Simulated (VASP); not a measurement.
# Ca3TlN (P1) in VASP: further runs

Ca3TlN is run at these levels: PBEsol; tasks: single point.

Everything below comes from runs of VASP 6.6.1. Logs are shortened: lines on timing, memory, paths and dates and some standing lists are left out, and cuts for length are marked.

## Step 1: The cell of the first run

The typed cell holds 5 atoms: a = 4.966 Å, b = 4.963 Å, c = 4.961 Å, α = 89.87°, β = 86.34°, γ = 91.32°.

## Step 2: Single point, PBEsol

The input, INCAR:

```
SYSTEM = Ca3TlN
ALGO = Normal
EDIFF = 1E-6
ENCUT = 600
GGA = PS
GGA_COMPAT = .FALSE.
ISIF = 2
ISMEAR = -1
LASPH = .TRUE.
LCHARG = .FALSE.
LREAL = .FALSE.
LWAVE = .FALSE.
NBANDS = 32
NELM = 120
PREC = Accurate
SIGMA = 0.1
```

The input, KPOINTS:

```
k-points
0
G
  3 3 3
  0 0 0
```

The input, POSCAR:

```
Ca3TlN
1.0
    4.9635100000     -0.0574100000      0.1585800000
   -0.0574100000      4.9629900000      0.0065300000
    0.1585800000      0.0065300000      4.9584600000
Ca Tl N
3 1 1
Direct
    0.4857700000      0.4883400000      0.9948600000
    0.5197500000      0.0037100000      0.5050900000
    0.0114240723      0.5044668345      0.5132709218
    0.0081100000      0.9935700000      0.9965300000
    0.5172300000      0.4920100000      0.4904300000
```

Potentials or basis: VASP PAW PBE potentials, release 64 (Ca_sv, Tl_d, N).

Launch:

```console
$ cat potpaw_PBE.64/Ca_sv/POTCAR potpaw_PBE.64/Tl_d/POTCAR potpaw_PBE.64/N/POTCAR > POTCAR
$ mpirun -np 1 vasp_std > vasp.out
```

OUTCAR:

```text
SYSTEM = Ca3TlN
   EDIFF = 1E-6
   ENCUT = 600
   GGA = PS
   ISIF = 2
   ISMEAR = -1
   LASPH = .TRUE.
   LREAL = .FALSE.
   NELM = 120
   PREC = Accurate

 ion  position               nearest neighbor table
   1  0.486  0.488  0.995-   5 2.47   4 3.37   4 3.49   4 3.57   4 3.61
   2  0.520  0.004  0.505-   5 2.42   4 3.39   4 3.41   4 3.55
   3  0.011  0.504  0.513-   5 2.46   4 3.42   4 3.48   4 3.53   4 3.61
   4  0.008  0.994  0.997-   1 3.37   2 3.39   2 3.41   3 3.42   3 3.48   1 3.49   3 3.53   2 3.55
                             1 3.57   3 3.61   1 3.61
   5  0.517  0.492  0.490-   2 2.42   3 2.46   1 2.47

  LATTYP: Found a triclinic cell.
 ALAT       =     8.4861034986
 B/A-ratio  =     0.5848769502
 C/A-ratio  =     0.5846027543
 COS(alpha) =     0.0022614164
 COS(beta)  =     0.5485603752
 COS(gamma) =     0.5997045426

  Lattice vectors:

 A1 = (   4.8623400000,  -5.0269300000,  -4.8064100000)
 A2 = (   0.0574100000,  -4.9629900000,  -0.0065300000)
 A3 = (  -0.1585800000,  -0.0065300000,  -4.9584600000)

Analysis of symmetry for initial positions (statically):
=====================================================================
 Subroutine PRICEL returns:
 Original cell was already a primitive cell.

 Routine SETGRP: Setting up the symmetry group for a
 triclinic supercell.

 Subroutine GETGRP returns: Found  1 space group operations
 (whereof  1 operations were pure point group operations)
 out of a pool of  2 trial point group operations.

The static configuration has the point symmetry C_1 .

Analysis of symmetry for dynamics (positions and initial velocities):
=====================================================================
 Subroutine PRICEL returns:
 Original cell was already a primitive cell.

 Routine SETGRP: Setting up the symmetry group for a
 triclinic supercell.

 Subroutine GETGRP returns: Found  1 space group operations
 (whereof  1 operations were pure point group operations)
 out of a pool of  2 trial point group operations.

The dynamic configuration has the point symmetry C_1 .

 Subroutine INISYM returns: Found  1 space group operations
 (whereof  1 operations are pure point group operations),
 and found     1 'primitive' translations

----------------------------------------------------------------------------------------

                                     Primitive cell

  volume of cell :     122.0045

  direct lattice vectors                    reciprocal lattice vectors
     4.963510000 -0.057410000  0.158580000     0.201703613  0.002341723 -0.006453909
    -0.057410000  4.962990000  0.006530000     0.002341723  0.201518976 -0.000340281
     0.158580000  0.006530000  4.958460000    -0.006453909 -0.000340281  0.201882375

  length of vectors
     4.966374437  4.963326333  4.960999479     0.201820425  0.201532868  0.201985797

  position of ions in fractional coordinates (direct lattice)
     0.485770000  0.488340000  0.994860000
     0.519750000  0.003710000  0.505090000
     0.011424072  0.504466835  0.513270922
     0.008110000  0.993570000  0.996530000
     0.517230000  0.492010000  0.490430000

  ion indices of the primitive-cell ions
   primitive index   ion index
                 1           1
                 2           2
                 3           3
                 4           4
                 5           5

----------------------------------------------------------------------------------------

 KPOINTS: k-points

Automatic generation of k-mesh.
 Grid dimensions read from file:
 generate k-points for:    3    3    3

 Generating k-lattice:

  Cartesian coordinates                     Fractional coordinates (reciprocal lattice)
     0.067234538  0.000780574 -0.002151303     0.333333333  0.000000000  0.000000000
     0.000780574  0.067172992 -0.000113427    -0.000000000  0.333333333  0.000000000
    -0.002151303 -0.000113427  0.067294125    -0.000000000  0.000000000  0.333333333

  Length of vectors
     0.067273475  0.067177623  0.067328599

  Shift w.r.t. Gamma in fractional coordinates (k-lattice)
     0.000000000  0.000000000  0.000000000

 Subroutine IBZKPT returns following result:
 ===========================================

 Found     14 irreducible k-points:

 Following reciprocal coordinates:
            Coordinates               Weight
  0.000000  0.000000  0.000000      1.000000
  0.333333  0.000000  0.000000      2.000000
 -0.000000  0.333333 -0.000000      2.000000
  0.333333  0.333333  0.000000      2.000000
 -0.333333  0.333333  0.000000      2.000000
  0.000000  0.000000  0.333333      2.000000
  0.333333 -0.000000  0.333333      2.000000
 -0.333333  0.000000  0.333333      2.000000
  0.000000  0.333333  0.333333      2.000000
  0.333333  0.333333  0.333333      2.000000
 -0.333333  0.333333  0.333333      2.000000
  0.000000 -0.333333  0.333333      2.000000
  0.333333 -0.333333  0.333333      2.000000
 -0.333333 -0.333333  0.333333      2.000000
[... 122 lines left out ...]
      1     -36.5689      2.00000
      2     -36.5426      2.00000
      3     -36.5127      2.00000
      4     -17.8830      2.00000
      5     -17.8263      2.00000
      6     -17.7904      2.00000
[... 24 lines left out ...]
     31       7.6306      0.00000
     32       8.0260      0.00000

 k-point     6 :       0.0000    0.0000    0.3333
  band No.  band energies     occupation
      1     -36.5747      2.00000
      2     -36.5430      2.00000
      3     -36.5070      2.00000
      4     -17.8515      2.00000
      5     -17.8296      2.00000
      6     -17.7982      2.00000
[... 24 lines left out ...]
     31       7.5113      0.00000
     32       7.7052      0.00000

 k-point     7 :       0.3333   -0.0000    0.3333
  band No.  band energies     occupation
      1     -36.5693      2.00000
      2     -36.5426      2.00000
      3     -36.5122      2.00000
      4     -17.9232      2.00000
      5     -17.8086      2.00000
      6     -17.7734      2.00000
[... 24 lines left out ...]
     31       7.5051      0.00000
     32       8.0560      0.00000

 k-point     8 :      -0.3333    0.0000    0.3333
  band No.  band energies     occupation
      1     -36.5597      2.00000
      2     -36.5532      2.00000
      3     -36.5113      2.00000
      4     -17.8814      2.00000
      5     -17.7985      2.00000
      6     -17.7844      2.00000
[... 24 lines left out ...]
     31       7.8938      0.00000
     32       8.0593      0.00000

 k-point     9 :       0.0000    0.3333    0.3333
  band No.  band energies     occupation
      1     -36.5682      2.00000
      2     -36.5424      2.00000
      3     -36.5135      2.00000
      4     -17.8703      2.00000
      5     -17.8321      2.00000
      6     -17.7948      2.00000
[... 24 lines left out ...]
     31       7.6885      0.00000
     32       8.0250      0.00000

 k-point    10 :       0.3333    0.3333    0.3333
  band No.  band energies     occupation
      1     -36.5658      2.00000
      2     -36.5425      2.00000
      3     -36.5153      2.00000
      4     -17.9267      2.00000
      5     -17.8722      2.00000
      6     -17.8468      2.00000
[... 24 lines left out ...]
     31       7.6117      0.00000
     32       7.7505      0.00000

 k-point    11 :      -0.3333    0.3333    0.3333
  band No.  band energies     occupation
      1     -36.5569      2.00000
      2     -36.5527      2.00000
      3     -36.5141      2.00000
      4     -17.8846      2.00000
      5     -17.8759      2.00000
      6     -17.8606      2.00000
[... 24 lines left out ...]
     31       7.5247      0.00000
     32       7.7198      0.00000

 k-point    12 :       0.0000   -0.3333    0.3333
  band No.  band energies     occupation
      1     -36.5681      2.00000
      2     -36.5424      2.00000
      3     -36.5136      2.00000
      4     -17.8738      2.00000
      5     -17.8287      2.00000
      6     -17.7931      2.00000
[... 24 lines left out ...]
     31       7.6798      0.00000
     32       8.0037      0.00000

 k-point    13 :       0.3333   -0.3333    0.3333
  band No.  band energies     occupation
      1     -36.5666      2.00000
      2     -36.5425      2.00000
      3     -36.5146      2.00000
      4     -17.9344      2.00000
      5     -17.8765      2.00000
      6     -17.8497      2.00000
[... 24 lines left out ...]
     31       7.7080      0.00000
     32       7.7863      0.00000

 k-point    14 :      -0.3333   -0.3333    0.3333
  band No.  band energies     occupation
      1     -36.5559      2.00000
      2     -36.5525      2.00000
      3     -36.5152      2.00000
      4     -17.8808      2.00000
      5     -17.8647      2.00000
      6     -17.8575      2.00000
[... 24 lines left out ...]
     31       7.4226      0.00000
     32       7.6795      0.00000

------------------------ aborting loop because EDIFF is reached ----------------------------------------

  FORCE on cell =-STRESS in cart. coord.  units (eV):
  Direction    XX          YY          ZZ          XY          YZ          ZX
  --------------------------------------------------------------------------------------
  -------------------------------------------------------------------------------------
  Total       -1.7144670     -1.7411478     -1.6943499      0.7079571      0.0362879     -2.0013502
  in kB      -22.5145846    -22.8649594    -22.2504043      9.2969771      0.4765365    -26.2819682
  external PRESSURE =     -22.5433161 kB  Pullay stress =       0.0000000 kB

 VOLUME and BASIS-vectors are now :
 -----------------------------------------------------------------------------
  energy-cutoff  :      600.00
  volume of cell :      122.00
      direct lattice vectors                 reciprocal lattice vectors
     4.963510000 -0.057410000  0.158580000     0.201703613  0.002341723 -0.006453909
    -0.057410000  4.962990000  0.006530000     0.002341723  0.201518976 -0.000340281
     0.158580000  0.006530000  4.958460000    -0.006453909 -0.000340281  0.201882375

 POSITION                                       TOTAL-FORCE (eV/Angst)
 -----------------------------------------------------------------------------------
      2.54085      2.40223      5.01320         0.443758      0.166200      0.262397
      2.65967     -0.00813      2.58691        -0.053625     -0.163236     -0.259998
      0.10914      2.50636      2.55014        -0.140856     -0.083186     -0.339184
      0.14124      4.93712      4.94903        -0.055539      0.011625      0.074639
      2.61680      2.41535      2.51701        -0.193738      0.068596      0.262146
 -----------------------------------------------------------------------------------
    total drift:                               -0.000141     -0.000027     -0.000073

  FREE ENERGIE OF THE ION-ELECTRON SYSTEM (eV)
  ---------------------------------------------------
  free  energy   TOTEN  =       -21.2304381189 eV

  energy  without entropy=      -21.1907427354  energy(sigma->0) =      -21.21059043
```

Run time: 47 s. Hardware: 1 thread of Intel Xeon (Emerald Rapids), shared host; peak memory 0.27 GiB.

What came out:

```
Free energy            : -21.2304 eV
Pressure               : -2.3 GPa
Largest force          : 0.542 eV/Å
Band gap on the k mesh : zero (bands 24 and 25 overlap by 1.37 eV)
```

Forces in eV/Å, atoms in the order of the input:
```
Ca   0.444  0.166  0.262
Ca  -0.054 -0.163 -0.260
Ca  -0.141 -0.083 -0.339
Tl  -0.056  0.012  0.075
N   -0.194  0.069  0.262
```

Caveat: the k points lie up to 0.42 Å⁻¹ apart, too coarse for converged energies and pressures of a metal; the PAW data sets were made with another functional, which shifts forces and pressure a little; spin-orbit coupling is left out, which moves the levels of the heavy elements.

## Step 3: Single point, PBEsol

This run uses another cell than the first one, of 24.52 Å³/atom.

The input, INCAR:

```
SYSTEM = Ca3TlN
  PREC = Accurate
  ENCUT = 600
  EDIFF = 1E-6
  ISMEAR = -1
  SIGMA = 0.1
  LREAL = .False.
  LASPH = .True.
  NELM = 120
  ALGO = Normal
  ISIF = 2
  LWAVE = .False.
  LCHARG = .False.
  GGA = PS
  NBANDS = 32
  GGA_COMPAT = .False.
```

The input, KPOINTS:

```
Automatic mesh
0
Gamma
  3 3 3
  0 0 0
```

The input, POSCAR:

```
Ca3TlN
1.0
    4.9717687673     -0.0575055243      0.1588438607
   -0.0575055243      4.9712479021      0.0065408652
    0.1588438607      0.0065408652      4.9667103646
Ca Tl N
3 1 1
Direct
    0.4857700000      0.4883400000      0.9948600000
    0.5197500000      0.0037100000      0.5050900000
    0.0073900000      0.5044200000      0.5134000000
    0.0081100000      0.9935700000      0.9965300000
    0.5172300000      0.4920100000      0.4904300000
```

Potentials or basis: VASP PAW PBE potentials, release 64 (Ca_sv, Tl_d, N).

Launch:

```console
$ cat potpaw_PBE.64/Ca_sv/POTCAR potpaw_PBE.64/Tl_d/POTCAR potpaw_PBE.64/N/POTCAR > POTCAR
$ mpirun -np 1 vasp_std > vasp.out
```

It took 84 s on 1 thread of Intel Xeon 8481C, shared host; peak memory 0.27 GiB.

It converged, with:

- Free energy: -21.2236 eV
- Pressure: -2.5 GPa
- Largest force: 0.511 eV/Å
- Band gap on the k mesh: zero (bands 24 and 25 overlap by 1.37 eV)

Forces on the atoms (eV/Å):
```
Ca   0.399  0.166  0.273
Ca  -0.096 -0.163 -0.261
Ca  -0.054 -0.079 -0.347
Tl  -0.059  0.012  0.072
N   -0.191  0.064  0.262
```

Stress tensor (GPa, compression positive):
```
-2.42  0.93 -2.62
 0.93 -2.49  0.04
-2.62  0.04 -2.47
```

Levels at points of the mesh, in eV from the Fermi level:
```
           k point  band 22  band 23  band 24  band 25  band 26  band 27
(0.00, 0.00, 0.00)    -0.98     0.92     0.94     1.46     1.50     1.57
```

Caveat: the k points lie up to 0.42 Å⁻¹ apart, too coarse for converged energies and pressures of a metal; the PAW data sets were made with another functional, which shifts forces and pressure a little; spin-orbit coupling is left out, which moves the levels of the heavy elements.

## Step 4: Single point, PBEsol

The input, INCAR:

```
SYSTEM = Ca3TlN
PREC     = Accurate       ! precision mode
ENCUT    = 600            ! plane-wave cutoff, eV
EDIFF    = 1E-6           ! SCF threshold, eV
ISMEAR   = -1             ! smearing method
SIGMA    = 0.1            ! smearing width, eV
LREAL    = .FALSE.        ! projectors in reciprocal space
LASPH    = .TRUE.         ! aspherical terms in the spheres
NELM     = 120            ! most SCF steps
ALGO     = Normal         ! electronic algorithm
ISIF     = 2              ! what is computed and relaxed
LWAVE    = .FALSE.        ! write WAVECAR
LCHARG   = .TRUE.         ! write CHGCAR
GGA      = PS             ! functional
LELF     = .TRUE.         ! ELF
LVHAR    = .TRUE.       
NBANDS   = 32             ! bands
GGA_COMPAT= .FALSE.
```

The input, KPOINTS:

```
regular mesh
0
G
  3 3 3
  0 0 0
```

The input, POSCAR:

```
Ca3TlN
1.0
    4.9635100000     -0.0574100000      0.1585800000
   -0.0574100000      4.9629900000      0.0065300000
    0.1585800000      0.0065300000      4.9584600000
Ca Tl N
3 1 1
Direct
    0.4857700000      0.4883400000      0.9948600000
    0.5197500000      0.0037100000      0.5050900000
    0.0033559277      0.5043731655      0.5135290782
    0.0081100000      0.9935700000      0.9965300000
    0.5172300000      0.4920100000      0.4904300000
```

Launch:

```console
$ cat potpaw_PBE.64/Ca_sv/POTCAR potpaw_PBE.64/Tl_d/POTCAR potpaw_PBE.64/N/POTCAR > POTCAR
$ mpirun -np 1 vasp_std > vasp.out
```

Run time: 2.6 min. Hardware: 1 thread of Intel Xeon 8481C, shared host; peak memory 0.27 GiB.

Results (log left out):

- Free energy: -21.2325 eV
- Pressure: -2.2 GPa
- Largest force: 0.488 eV/Å
- Band gap on the k mesh: zero (bands 24 and 25 overlap by 1.37 eV)

Forces in eV/Å, atoms in the order of the input:
```
Ca   0.357  0.168  0.288
Ca  -0.139 -0.173 -0.264
Ca   0.039 -0.075 -0.359
Tl  -0.065  0.012  0.074
N   -0.193  0.068  0.261
```

Stress tensor (GPa, compression positive):
```
-2.14  0.94 -2.66
 0.94 -2.26  0.04
-2.66  0.04 -2.29
```

Levels at points of the mesh, in eV from the Fermi level:
```csv
k point,band 22,band 23,band 24,band 25,band 26,band 27
"(0.00, 0.00, 0.00)",-0.97,0.92,0.94,1.47,1.50,1.57
```

Caveat: the k points lie up to 0.42 Å⁻¹ apart, too coarse for converged energies and pressures of a metal; the PAW data sets were made with another functional, which shifts forces and pressure a little; spin-orbit coupling is left out, which moves the levels of the heavy elements.

## Step 5: Single point, PBEsol

The input, INCAR:

```
SYSTEM = Ca3TlN
ALGO = Normal ; EDIFF = 1E-6
ENCUT = 600 ; GGA = PS
GGA_COMPAT = .FALSE. ; ISIF = 2
ISMEAR = -1 ; LASPH = .TRUE.
LCHARG = .TRUE. ; LELF = .TRUE.
LREAL = .FALSE. ; LVHAR = .TRUE.
LWAVE = .FALSE. ; NBANDS = 32
NELM = 120 ; PREC = Accurate
SIGMA = 0.1
```

The input, KPOINTS:

```
k-points
0
G
  3 3 3
  0 0 0
```

Edit POSCAR of step 4 so:

```diff
@@ -10,3 +10,3 @@
     0.5197500000      0.0037100000      0.5050900000
-    0.0033559277      0.5043731655      0.5135290782
+    0.0063814819      0.5044082914      0.5134322695
     0.0081100000      0.9935700000      0.9965300000
```

Launch:

```console
$ cat potpaw_PBE.64/Ca_sv/POTCAR potpaw_PBE.64/Tl_d/POTCAR potpaw_PBE.64/N/POTCAR > POTCAR
$ mpirun -np 1 vasp_std > vasp.out
```

Run time: 74 s. Hardware: 1 thread of Intel Xeon (Emerald Rapids), shared host; peak memory 0.27 GiB.

Results (log left out):

```
Free energy            : -21.2326 eV
Pressure               : -2.2 GPa
Largest force          : 0.507 eV/Å
Band gap on the k mesh : zero (bands 24 and 25 overlap by 1.37 eV)
```

Forces on the atoms (eV/Å):
```
Ca   0.390  0.167  0.278
Ca  -0.107 -0.169 -0.262
Ca  -0.029 -0.078 -0.351
Tl  -0.061  0.012  0.074
N   -0.192  0.068  0.261
```

Stress tensor (GPa, compression positive):
```
-2.19  0.94 -2.65
 0.94 -2.27  0.05
-2.65  0.05 -2.26
```

Levels at points of the mesh, in eV from the Fermi level:
| k point | band 21 | band 22 | band 23 | band 24 | band 25 | band 26 | band 27 | band 28 |
| --- | --- | --- | --- | --- | --- | --- | --- | --- |
| (0.00, 0.00, 0.00) | -0.99 | -0.97 | 0.92 | 0.94 | 1.47 | 1.50 | 1.57 | 1.77 |

Caveat: the k points lie up to 0.42 Å⁻¹ apart, too coarse for converged energies and pressures of a metal; the PAW data sets were made with another functional, which shifts forces and pressure a little; spin-orbit coupling is left out, which moves the levels of the heavy elements.

## Step 6: Overview

```csv
cell,gap on the mesh (eV),pressure (GPa),largest force (eV/Å)
"a = 4.966, b = 4.963, c = 4.961 Å, angles 89.9, 86.3, 91.3°, 5 atoms, atomic positions A",none,-2.3,0.54
"a = 4.975, b = 4.972, c = 4.969 Å, angles 89.9, 86.3, 91.3°, 5 atoms, atomic positions B",none,-2.5,0.51
"a = 4.966, b = 4.963, c = 4.961 Å, angles 89.9, 86.3, 91.3°, 5 atoms, atomic positions C",none,-2.2,0.49
"a = 4.966, b = 4.963, c = 4.961 Å, angles 89.9, 86.3, 91.3°, 5 atoms, atomic positions D",none,-2.2,0.51
```

Alike in all rows: task single point; level PBEsol; potentials or basis VASP PAW PBE potentials, release 64 (Ca_sv, Tl_d, N); no spin polarisation; k mesh 3 × 3 × 3; cutoff (eV) 600; smearing fermi-dirac 0.1 eV.

Caveats: all runs use coarse meshes; the PAW data sets were made with another functional, which shifts forces and pressure a little; spin-orbit coupling is left out, which moves the levels of the heavy elements.

Total energies depend on the potentials used, so only differences within one code and one set of settings carry meaning.
